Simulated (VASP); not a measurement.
# K3Ni2F7 in VASP: single point with PBEsol

Aim: the single point of K3Ni2F7 with PBEsol.

All numbers are computed with VASP 6.6.1; they aren't measurements. Logs are shortened: lines on timing, memory, paths and dates and some standing lists are left out, and cuts for length are marked.

### Step 1. The cell of the first run

The cell holds a slab with vacuum, 12 atoms: a = 4.001 Å, b = 4.001 Å, c = 23.001 Å, α = 90.00°, β = 90.00°, γ = 90.00°.

### Step 2. Single point, PBEsol, collinear spin, ferromagnetic start

INCAR reads:

```
SYSTEM = K3Ni2F7
  ALGO = Normal
  DIPOL = 0.5 0.5 0.500
  EDIFF = 1E-6
  ENCUT = 520
  GGA = PS
  IDIPOL = 3
  ISIF = 2
  ISMEAR = 0
  ISPIN = 2
  LASPH = .TRUE.
  LCHARG = .TRUE.
  LDIPOL = .TRUE.
  LELF = .TRUE.
  LMAXMIX = 4
  LORBIT = 11
  LREAL = .FALSE.
  LVACPOTAV = .TRUE.
  LVHAR = .TRUE.
  LWAVE = .FALSE.
  MAGMOM = 0 0 0 0 0 0 0 0 0 0 1.84 1.84
  NBANDS = 64
  NELM = 150
  PREC = Accurate
  SIGMA = 0.05
```

KPOINTS reads:

```
k-points
0
G
  9 9 1
  0 0 0
```

POSCAR reads:

```
K3Ni2F7
1.0
    4.0006944239      0.0000000000      0.0000000000
    0.0000000000      4.0006944239      0.0000000000
    0.0000000000      0.0000000000     23.0013888479
K F Ni
3 7 2
Direct
    0.0000000000      0.0000000000      0.3337108051
    0.0000000000      0.0000000000      0.4999998049
    0.0000000000      0.0000000000      0.6662890163
    0.5000000000      0.5000000000      0.3269772091
    0.5000000000      0.0000000000      0.4141152805
    0.0000000000      0.5000000000      0.4141152805
    0.5000000000      0.5000000000      0.4999999956
    0.5000000000      0.0000000000      0.5858848250
    0.0000000000      0.5000000000      0.5858848250
    0.5000000000      0.5000000000      0.6730229069
    0.5000000000      0.5000000000      0.4126568969
    0.5000000000      0.5000000000      0.5873431541
```

Potentials or basis: VASP PAW PBE potentials, release 64 (K_sv, F, Ni).

Run with:

```sh
$ cat potpaw_PBE.64/K_sv/POTCAR potpaw_PBE.64/F/POTCAR potpaw_PBE.64/Ni/POTCAR > POTCAR
$ mpirun -np 1 vasp_std > vasp.out
```

OUTCAR:

```text
SYSTEM = K3Ni2F7
   EDIFF = 1E-6
   ENCUT = 520
   GGA = PS
   ISIF = 2
   ISMEAR = 0
   ISPIN = 2
   LASPH = .TRUE.
   LORBIT = 11
   LREAL = .FALSE.
   NELM = 150
   PREC = Accurate

 ion  position               nearest neighbor table
   1  0.000  0.000  0.334-   5 2.72   6 2.72   6 2.72   5 2.72   4 2.83   4 2.83   4 2.83   4 2.83
                            11 3.36  11 3.36  11 3.36  11 3.36
   2  0.000  0.000  0.500-   5 2.81   6 2.81   6 2.81   5 2.81   8 2.81   9 2.81   9 2.81   8 2.81
                             7 2.83   7 2.83   7 2.83   7 2.83
   3  0.000  0.000  0.666-   8 2.72   9 2.72   9 2.72   8 2.72  10 2.83  10 2.83  10 2.83  10 2.83
                            12 3.36  12 3.36  12 3.36  12 3.36
   4  0.500  0.500  0.327-  11 1.97   1 2.83   1 2.83   1 2.83   1 2.83
   5  0.500  0.000  0.414-  11 2.00  11 2.00   1 2.72   1 2.72   2 2.81   2 2.81
   6  0.000  0.500  0.414-  11 2.00  11 2.00   1 2.72   1 2.72   2 2.81   2 2.81
   7  0.500  0.500  0.500-  11 2.01  12 2.01   2 2.83   2 2.83   2 2.83   2 2.83
   8  0.500  0.000  0.586-  12 2.00  12 2.00   3 2.72   3 2.72   2 2.81   2 2.81
   9  0.000  0.500  0.586-  12 2.00  12 2.00   3 2.72   3 2.72   2 2.81   2 2.81
  10  0.500  0.500  0.673-  12 1.97   3 2.83   3 2.83   3 2.83   3 2.83
  11  0.500  0.500  0.413-   4 1.97   5 2.00   6 2.00   5 2.00   6 2.00   7 2.01   1 3.36   1 3.36
                             1 3.36   1 3.36
  12  0.500  0.500  0.587-  10 1.97   9 2.00   8 2.00   8 2.00   9 2.00   7 2.01   3 3.36   3 3.36
                             3 3.36   3 3.36

  LATTYP: Found a simple tetragonal cell.
 ALAT       =     4.0006944239
 C/A-ratio  =     5.7493490906

  Lattice vectors:

 A1 = (   4.0006944239,   0.0000000000,   0.0000000000)
 A2 = (   0.0000000000,   4.0006944239,   0.0000000000)
 A3 = (   0.0000000000,   0.0000000000,  23.0013888479)

Analysis of symmetry for initial positions (statically):
=====================================================================
 Subroutine PRICEL returns:
 Original cell was already a primitive cell.

 Routine SETGRP: Setting up the symmetry group for a
 simple tetragonal supercell.

 Subroutine GETGRP returns: Found 16 space group operations
 (whereof 16 operations were pure point group operations)
 out of a pool of 16 trial point group operations.

The static configuration has the point symmetry D_4h.

Analysis of symmetry for dynamics (positions and initial velocities):
=====================================================================
 Subroutine PRICEL returns:
 Original cell was already a primitive cell.

 Routine SETGRP: Setting up the symmetry group for a
 simple tetragonal supercell.

 Subroutine GETGRP returns: Found 16 space group operations
 (whereof 16 operations were pure point group operations)
 out of a pool of 16 trial point group operations.

The dynamic configuration has the point symmetry D_4h.

Analysis of structural, dynamic, and magnetic symmetry:
=====================================================================
 Subroutine PRICEL returns:
 Original cell was already a primitive cell.

 Routine SETGRP: Setting up the symmetry group for a
 simple tetragonal supercell.

 Subroutine GETGRP returns: Found 16 space group operations
 (whereof 16 operations were pure point group operations)
 out of a pool of 16 trial point group operations.

The overall configuration has the point symmetry D_4h.

 Subroutine INISYM returns: Found 16 space group operations
 (whereof 16 operations are pure point group operations),
 and found     1 'primitive' translations

----------------------------------------------------------------------------------------

                                     Primitive cell

  volume of cell :     368.1500

  direct lattice vectors                    reciprocal lattice vectors
     4.000694424  0.000000000  0.000000000     0.249956606  0.000000000  0.000000000
[... 92 lines left out ...]
   LSORBIT =      F    spin-orbit coupling
   LASPH  =      T    aspherical Exc in radial PAW
   ENCUT  =  520.0 eV  38.22 Ry    6.18 a.u.   7.44  7.44 42.77*2*pi/ulx,y,z
   NELM   =    150;   NELMIN=  2; NELMDL= -5     # of ELM steps
   EDIFF  = 0.1E-05   stopping-criterion for ELM
   LREAL  =      F    real-space projection
   EDIFFG = 0.1E-04   stopping-criterion for IOM
   NSW    =      0    number of steps for IOM
   IBRION =     -1    ionic relax: 0-MD 1-quasi-New 2-CG
   NFREE  =      0    steps in history (QN), initial steepest desc. (CG)
   ISIF   =      2    stress and relaxation
   ISYM   =      2    0-nonsym 1-usesym 2-fastsym
   POTIM  = 0.5000    time-step for ionic-motion
   TEBEG  =    0.0;   TEEND  =   0.0 temperature during run
   PSTRESS=    0.0 pullay stress
   NELECT =      96.0000    total number of electrons
   NUPDOWN=      -1.0000    fix difference up-down
   EMIN   =  10.00;   EMAX   =-10.00  energy-range for DOS
   EFERMI =   0.00;   METHOD = LEGACY
   ISMEAR =     0;   SIGMA  =   0.05  broadening in eV -4-tet -1-fermi 0-gaus
   EFERMI_NEDOS =   21; number of points for ismear=-14 and -15
   IALGO  =     38    algorithm
   IMIX   =      4    mixing-type and parameters
     AMIX     =   0.40;   BMIX     =  1.00
     AMIX_MAG =   1.60;   BMIX_MAG =  1.00
  volume/ion in A,a.u.               =      30.68       207.03
  Fermi-wavevector in a.u.,A,eV,Ry     =   1.045900  1.976465 14.883515  1.093908
  Thomas-Fermi vector in A             =   2.180716
   LORBIT       =     11    0 simple, 1 ext, 2 COOP (PROOUT), +10 PAW based schemes
   GGA     = PS    functional components
   LHFCALC =     F    Hartree Fock is set to
   AEXX    =    0.0000 exact exchange contribution
   IVDW    =     0    specifies the selected vdW correction
   LEPSILON=     F    determine dielectric tensor
   LRPA    =     F    only Hartree local field effects (RPA)
 spin polarized calculation
 Gauss-broadening in eV      SIGMA  =   0.05
  energy-cutoff  :      520.00
  volume of cell :      368.15
 maximum number of plane-waves:      9997
 NGX is ok and might be reduce to    30
   NGX = 15   NGY = 15   NGZ = 85

 number of electron      95.9999903 magnetization       4.0001145

 dipolmoment           0.000000      0.000000      0.000018 electrons x Angstroem

 Free energy of the ion-electron system (eV)
  ---------------------------------------------------
  ext. energy  EPLUGINS =         0.00000000
  ---------------------------------------------------
  free energy    TOTEN  =       -55.97518409 eV

  energy without entropy =      -55.97518409  energy(sigma->0) =      -55.97518409

 E-fermi :  -1.3712     XC(G=0):  -4.8369

 val. band max:       -1.5926865886   @ k =   0.4444   0.4444   0.0000
 cond. band min:      -1.0570981487   @ k =   0.0000   0.0000   0.0000
 fundamental gap:      0.5355884399
 Fermi energy:        -1.3711612797

 spin component 1

 k-point     1 :       0.0000    0.0000    0.0000
  band No.  band energies     occupation
      1     -30.2799      1.00000
      2     -30.2795      1.00000
      3     -29.6367      1.00000
      4     -24.6008      1.00000
      5     -24.5599      1.00000
      6     -24.0704      1.00000
[... 934 lines left out ...]
     59       6.1330      0.00000
     60       6.3498      0.00000
 Fermi energy:        -1.3711612797

 spin component 2

 k-point     1 :       0.0000    0.0000    0.0000
  band No.  band energies     occupation
      1     -30.2802      1.00000
      2     -30.2798      1.00000
      3     -29.6368      1.00000
      4     -24.4404      1.00000
      5     -24.3964      1.00000
      6     -23.8955      1.00000
[... 934 lines left out ...]
     59       6.2195      0.00000
     60       6.2618      0.00000
 [bands above 60 left out]

------------------------ aborting loop because EDIFF is reached ----------------------------------------

  FORCE on cell =-STRESS in cart. coord.  units (eV):
  Direction    XX          YY          ZZ          XY          YZ          ZX
  --------------------------------------------------------------------------------------
  -------------------------------------------------------------------------------------
  Total       -0.5050096     -0.5050096      0.3161448      0.0000000      0.0000000      0.0000000
  in kB       -2.1977860     -2.1977860      1.3758522      0.0000000      0.0000000      0.0000000
  external PRESSURE =      -1.0065732 kB  Pullay stress =       0.0000000 kB

 VOLUME and BASIS-vectors are now :
 -----------------------------------------------------------------------------
  energy-cutoff  :      520.00
  volume of cell :      368.15
      direct lattice vectors                 reciprocal lattice vectors
     4.000694424  0.000000000  0.000000000     0.249956606  0.000000000  0.000000000
     0.000000000  4.000694424  0.000000000     0.000000000  0.249956606  0.000000000
     0.000000000  0.000000000 23.001388848     0.000000000  0.000000000  0.043475636

 POSITION                                       TOTAL-FORCE (eV/Angst)
 -----------------------------------------------------------------------------------
      0.00000      0.00000      7.67581        -0.000000     -0.000000     -0.015190
      0.00000      0.00000     11.50069        -0.000000     -0.000000      0.000000
      0.00000      0.00000     15.32557        -0.000000     -0.000000      0.015190
      2.00035      2.00035      7.52093        -0.000000     -0.000000      0.000369
      2.00035      0.00000      9.52523        -0.000000      0.000000     -0.020420
      0.00000      2.00035      9.52523        -0.000000     -0.000000     -0.020420
      2.00035      2.00035     11.50069        -0.000000     -0.000000      0.000000
      2.00035      0.00000     13.47616        -0.000000     -0.000000      0.020420
      0.00000      2.00035     13.47616        -0.000000     -0.000000      0.020420
      2.00035      2.00035     15.48046        -0.000000     -0.000000     -0.000369
      2.00035      2.00035      9.49168         0.000000      0.000000     -0.092241
      2.00035      2.00035     13.50971        -0.000000     -0.000000      0.092241
 -----------------------------------------------------------------------------------
    total drift:                                0.000000      0.000000     -0.007377

  FREE ENERGIE OF THE ION-ELECTRON SYSTEM (eV)
  ---------------------------------------------------
  free  energy   TOTEN  =       -55.9751840895 eV

  energy  without entropy=      -55.9751840895  energy(sigma->0) =      -55.97518409

 vacuum level on the upper side and lower side of the slab         2.322         2.322

 total charge

# of ion       s       p       d       tot
------------------------------------------
    1        1.953   5.572   0.026   7.552
    2        1.954   5.577   0.027   7.558
    3        1.953   5.572   0.026   7.552
    4        1.730   4.327   0.000   6.057
    5        1.729   4.355   0.000   6.084
    6        1.729   4.355   0.000   6.084
    7        1.729   4.352   0.000   6.081
    8        1.729   4.355   0.000   6.084
    9        1.729   4.355   0.000   6.084
   10        1.730   4.327   0.000   6.057
   11        0.307   0.404   8.175   8.886
   12        0.307   0.404   8.175   8.886
--------------------------------------------------
tot         18.582  47.954  16.429  82.965

 magnetization (x)

# of ion       s       p       d       tot
------------------------------------------
    1       -0.000  -0.000  -0.000  -0.001
    2       -0.000  -0.000  -0.000  -0.001
    3       -0.000  -0.000  -0.000  -0.001
    4        0.002   0.064   0.000   0.066
    5        0.007   0.074   0.000   0.081
    6        0.007   0.074   0.000   0.081
    7        0.006   0.068   0.000   0.074
    8        0.007   0.074   0.000   0.081
    9        0.007   0.074   0.000   0.081
   10        0.002   0.064   0.000   0.066
   11        0.011   0.012   1.683   1.706
   12        0.011   0.012   1.683   1.706
--------------------------------------------------
tot          0.060   0.516   3.365   3.941
```

Run time: 18 min. Hardware: 1 thread of AMD EPYC 9R45 (Zen 5), shared host; peak memory 0.8 GiB.

What came out:

| Quantity | Value |
| --- | --- |
| Free energy | -55.9752 eV |
| Largest force | 0.092 eV/Å |
| Band gap on the k mesh | 0.54 eV, indirect (least direct gap 0.81 eV) |
| Net moment | 4.00 μB per cell |
| Site moments | K -0.00; F +0.07, +0.08; Ni +1.71 μB |
| Valence electrons inside the program's atomic spheres | K 7.55, 7.56; F 6.06, 6.08; Ni 8.89 |

Forces in eV/Å, atoms in the order of the input:
```
K    0.000  0.000 -0.015
K    0.000  0.000  0.000
K    0.000  0.000  0.015
F    0.000  0.000  0.000
F    0.000  0.000 -0.020
F    0.000  0.000 -0.020
F    0.000  0.000  0.000
F    0.000  0.000  0.020
F    0.000  0.000  0.020
F    0.000  0.000  0.000
Ni   0.000  0.000 -0.092
Ni   0.000  0.000  0.092
```

Levels at points of the mesh, in eV from the valence-band top:
Spin up:
```csv
k point,band 46,band 47,band 48,band 49,band 50,band 51,band 52,band 53,band 54,band 55
"(0.00, 0.00, 0.00)",-1.54,-1.54,-1.25,-1.25,-1.18,3.15,3.29,4.13,4.78,5.02
```
Spin down:
```
           k point  band 44  band 45  band 46  band 47  band 48  band 49
(0.00, 0.00, 0.00)    -0.57    -0.30    -0.30     0.54     0.54     0.96
```

Caveat: the PAW data sets were made with another functional, which shifts forces and pressure a little.
